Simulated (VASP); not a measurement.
# LiMg (P-3m1) in VASP: single point with r2SCAN

Aim: the single point of LiMg with r2SCAN.

All numbers are computed with VASP 6.6.1; they aren't measurements. Logs are shortened: lines on timing, memory, paths and dates and some standing lists are left out, and cuts for length are marked.

## 1. Starting point

The structure is trigonal, space group P-3m1 (No. 164). The conventional cell has a = 3.136 Å, b = 3.136 Å, c = 10.117 Å, α = 90.00°, β = 90.00°, γ = 120.00°. Li (site symmetry 3m) is surrounded by 3 Mg at 3.08 Å and 9 Li at 3.10 to 3.14 Å. Around Mg (site symmetry 3m) lie 3 Li at 3.08 Å and 9 Mg at 3.14 to 3.18 Å.

The cell comes from a database or a generator and needn't be the stable form of this composition.

## 2. Single point, r2SCAN

Input file POSCAR:

```
LiMg
1.0
    3.1362200000      0.0000000000      0.0000000000
   -1.5681100000      2.7160460000      0.0000000000
    0.0000000000      0.0000000000     10.1172250000
Li Mg
2 2
Direct
    0.6666670000      0.3333330000      0.6243860000
    0.3333330000      0.6666670000      0.3756140000
    0.3333330000      0.6666670000      0.8707790000
    0.6666670000      0.3333330000      0.1292210000
```

Input file INCAR.step1:

```
PREC = Accurate
ENCUT = 520
ISMEAR = -1
SIGMA = 0.1
LREAL = False
LASPH = True
NELM = 80
NBANDS = 13
GGA = PE
ALGO = Normal
EDIFF = 1E-4
LWAVE = True
LCHARG = False
```

Input file INCAR.step2:

```
PREC = Accurate
ENCUT = 520
EDIFF = 1E-6
ISMEAR = -1
SIGMA = 0.1
LREAL = False
LASPH = True
NELM = 80
ALGO = Normal
ISIF = 2
LWAVE = False
LCHARG = True
METAGGA = R2SCAN
LMIXTAU = True
LELF = True
LVHAR = True
NBANDS = 13
ISTART = 1
```

Input file KPOINTS:

```
Automatic mesh
0
Gamma
  8 8 3
```

Potentials or basis: VASP PAW PBE potentials, release 64 (Li_sv, Mg).

Command:

```sh
> cat potpaw_PBE.64/Li_sv/POTCAR potpaw_PBE.64/Mg/POTCAR > POTCAR
> cp INCAR.step1 INCAR
> mpirun -np 1 vasp_std > vasp.out
> cp INCAR.step2 INCAR
> mpirun -np 1 vasp_std > vasp.out
```

OUTCAR:

```text
PREC = Accurate
   ENCUT = 520
   EDIFF = 1E-6
   ISMEAR = -1
   LREAL = False
   LASPH = True
   NELM = 80
   ISIF = 2
   METAGGA = R2SCAN
   ISTART = 1

 ion  position               nearest neighbor table
   1  0.667  0.333  0.624-   3 3.08   3 3.08   3 3.08
   2  0.333  0.667  0.376-   4 3.08   4 3.08   4 3.08
   3  0.333  0.667  0.871-   1 3.08   1 3.08   1 3.08   4 3.18   4 3.18   4 3.18
   4  0.667  0.333  0.129-   2 3.08   2 3.08   2 3.08   3 3.18   3 3.18   3 3.18

  LATTYP: Found a hexagonal cell.
 ALAT       =     3.1362200000
 C/A-ratio  =     3.2259296223

  Lattice vectors:

 A1 = (   3.1362200000,   0.0000000000,   0.0000000000)
 A2 = (  -1.5681100000,   2.7160460000,   0.0000000000)
 A3 = (   0.0000000000,   0.0000000000,  10.1172250000)

Analysis of symmetry for initial positions (statically):
=====================================================================
 Subroutine PRICEL returns:
 Original cell was already a primitive cell.

 Routine SETGRP: Setting up the symmetry group for a
 hexagonal supercell.

 Subroutine GETGRP returns: Found 12 space group operations
 (whereof 12 operations were pure point group operations)
 out of a pool of 24 trial point group operations.

The static configuration has the point symmetry D_3d.

Analysis of symmetry for dynamics (positions and initial velocities):
=====================================================================
 Subroutine PRICEL returns:
 Original cell was already a primitive cell.

 Routine SETGRP: Setting up the symmetry group for a
 hexagonal supercell.

 Subroutine GETGRP returns: Found 12 space group operations
 (whereof 12 operations were pure point group operations)
 out of a pool of 24 trial point group operations.

The dynamic configuration has the point symmetry D_3d.

 Subroutine INISYM returns: Found 12 space group operations
 (whereof 12 operations are pure point group operations),
 and found     1 'primitive' translations

----------------------------------------------------------------------------------------

                                     Primitive cell

  volume of cell :      86.1797

  direct lattice vectors                    reciprocal lattice vectors
     3.136220000  0.000000000  0.000000000     0.318855182  0.184091138  0.000000000
    -1.568110000  2.716046000  0.000000000     0.000000000  0.368182277  0.000000000
[... 94 lines left out ...]
   ISIF   =      2    stress and relaxation
   ISYM   =      2    0-nonsym 1-usesym 2-fastsym
   POTIM  = 0.5000    time-step for ionic-motion
   TEBEG  =    0.0;   TEEND  =   0.0 temperature during run
   PSTRESS=    0.0 pullay stress
   NELECT =      10.0000    total number of electrons
   NUPDOWN=      -1.0000    fix difference up-down
   EMIN   =  10.00;   EMAX   =-10.00  energy-range for DOS
   EFERMI =   0.00;   METHOD = LEGACY
   ISMEAR =    -1;   SIGMA  =   0.10  broadening in eV -4-tet -1-fermi 0-gaus
   EFERMI_NEDOS =   21; number of points for ismear=-14 and -15
   IALGO  =     38    algorithm
   IMIX   =      4    mixing-type and parameters
     AMIX     =   0.40;   BMIX     =  1.00
     AMIX_MAG =   1.60;   BMIX_MAG =  1.00
  volume/ion in A,a.u.               =      21.54       145.39
  Fermi-wavevector in a.u.,A,eV,Ry     =   0.798497  1.508940  8.675034  0.637597
  Thomas-Fermi vector in A             =   1.905419
   LORBIT       =      0    0 simple, 1 ext, 2 COOP (PROOUT), +10 PAW based schemes
   METAGGA = R2SCAN    functional components
   LHFCALC =     F    Hartree Fock is set to
   AEXX    =    0.0000 exact exchange contribution
   IVDW    =     0    specifies the selected vdW correction
   LEPSILON=     F    determine dielectric tensor
   LRPA    =     F    only Hartree local field effects (RPA)
 non-spin polarized calculation
  energy-cutoff  :      520.00
  volume of cell :       86.18
 maximum number of plane-waves:      2336
 NGX is ok and might be reduce to    24
   NGX = 11   NGY = 11   NGZ = 37

 number of electron      10.0000000 magnetization

 Free energy of the ion-electron system (eV)
  ---------------------------------------------------
  ext. energy  EPLUGINS =         0.00000000
  ---------------------------------------------------
  free energy    TOTEN  =       -13.17339388 eV

  energy without entropy =      -13.12142281  energy(sigma->0) =      -13.14740834

 E-fermi :   1.6254     XC(G=0):  -8.3030

 val. band max:        1.5994492282   @ k =   0.5000  -0.0000   0.0000
 cond. band min:       1.6796476869   @ k =  -0.1250   0.5000   0.3333
 fundamental gap:      0.0801984587
 Fermi energy:         1.6254047005

 k-point     1 :       0.0000    0.0000    0.0000
  band No.  band energies     occupation
      1     -46.5154      2.00000
      2     -46.5074      2.00000
      3      -5.0487      2.00000
      4      -3.0906      2.00000
      5      -1.6255      2.00000
      6       0.8510      1.99913
      7       2.7764      0.00002
      8       8.6996      0.00000
      9       9.1401      0.00000
     10      14.2882      0.00000
     11      14.2886      0.00000
     12      14.3222      0.00000
     13      14.3224      0.00000
[... 354 lines left out ...]
  band No.  band energies     occupation
      1     -46.5032      2.00000
      2     -46.5006      2.00000
      3      -1.0962      2.00000
      4       0.4263      1.99999
      5       2.0862      0.01975
      6       3.0866      0.00000
      7       3.8415      0.00000
      8       4.5722      0.00000
      9       5.1755      0.00000
     10       5.5204      0.00000
     11       7.0368      0.00000
     12       7.4230      0.00000
     13       7.8189      0.00000

 [... further k-points ...]
[... 5 lines left out ...]
  --------------------------------------------------------------------------------------
  -------------------------------------------------------------------------------------
  Total        0.0148034      0.0148034     -0.2573874      0.0000000      0.0000000      0.0000000
  in kB        0.2752111      0.2752111     -4.7851200      0.0000000      0.0000000      0.0000000
  external PRESSURE =      -1.4115659 kB  Pullay stress =       0.0000000 kB

 VOLUME and BASIS-vectors are now :
 -----------------------------------------------------------------------------
  energy-cutoff  :      520.00
  volume of cell :       86.18
      direct lattice vectors                 reciprocal lattice vectors
     3.136220000  0.000000000  0.000000000     0.318855182  0.184091138  0.000000000
    -1.568110000  2.716046000  0.000000000     0.000000000  0.368182277  0.000000000
     0.000000000  0.000000000 10.117225000     0.000000000  0.000000000  0.098841332

 POSITION                                       TOTAL-FORCE (eV/Angst)
 -----------------------------------------------------------------------------------
      1.56811      0.90535      6.31705         0.000000      0.000000      0.077382
     -0.00000      1.81070      3.80017        -0.000000      0.000000     -0.077382
     -0.00000      1.81070      8.80987        -0.000000      0.000000      0.064315
      1.56811      0.90535      1.30736        -0.000000     -0.000000     -0.064315
 -----------------------------------------------------------------------------------
    total drift:                                0.000000      0.000000      0.000000

  FREE ENERGIE OF THE ION-ELECTRON SYSTEM (eV)
  ---------------------------------------------------
  free  energy   TOTEN  =       -13.1733938755 eV

  energy  without entropy=      -13.1214228079  energy(sigma->0) =      -13.14740834
```

OSZICAR.step1:

```text
N       E                     dE             d eps       ncg     rms          rms(c)
DAV:   1     0.252452822063E+02    0.25245E+02   -0.41784E+03   650   0.661E+02
DAV:   2    -0.970171494021E+00   -0.26215E+02   -0.25323E+02   758   0.136E+02
DAV:   3    -0.718848178137E+01   -0.62183E+01   -0.61653E+01  1272   0.332E+01
DAV:   4    -0.729993142935E+01   -0.11145E+00   -0.11140E+00   803   0.793E+00
DAV:   5    -0.730309507090E+01   -0.31636E-02   -0.31635E-02   997   0.111E+00    0.156E+00
DAV:   6    -0.695974710697E+01    0.34335E+00   -0.26725E+00   776   0.283E+00    0.762E-01
DAV:   7    -0.694774120648E+01    0.12006E-01   -0.34719E-02   770   0.470E-01    0.477E-01
DAV:   8    -0.694073693502E+01    0.70043E-02   -0.41192E-03   845   0.355E-01    0.340E-02
DAV:   9    -0.694072925500E+01    0.76800E-05   -0.31345E-04   882   0.984E-02
   1 F= -.69407293E+01 E0= -.69130177E+01  d E =-.554231E-01
```

Wall time 1.7 min (1 thread of Intel Xeon Platinum 8259CL at 2.50GHz (Skylake/Cascade Lake), shared host); peak memory 0.22 GiB.

What came out:

| Property | Result |
| --- | --- |
| Free energy | -13.1734 eV |
| Largest force | 0.077 eV/Å |
| Band gap on the k mesh | none (metal or under the smearing width) |

Forces on the atoms (eV/Å):
```
Li   0.000  0.000  0.077
Li   0.000  0.000 -0.077
Mg   0.000  0.000  0.064
Mg   0.000  0.000 -0.064
```

Caveat: the cutoff is under 1.25 times the usual one of these potentials, so pressure, stress and relaxed cells hold a basis-set (Pulay) error; the PAW data sets were made with another functional, which shifts forces and pressure a little.
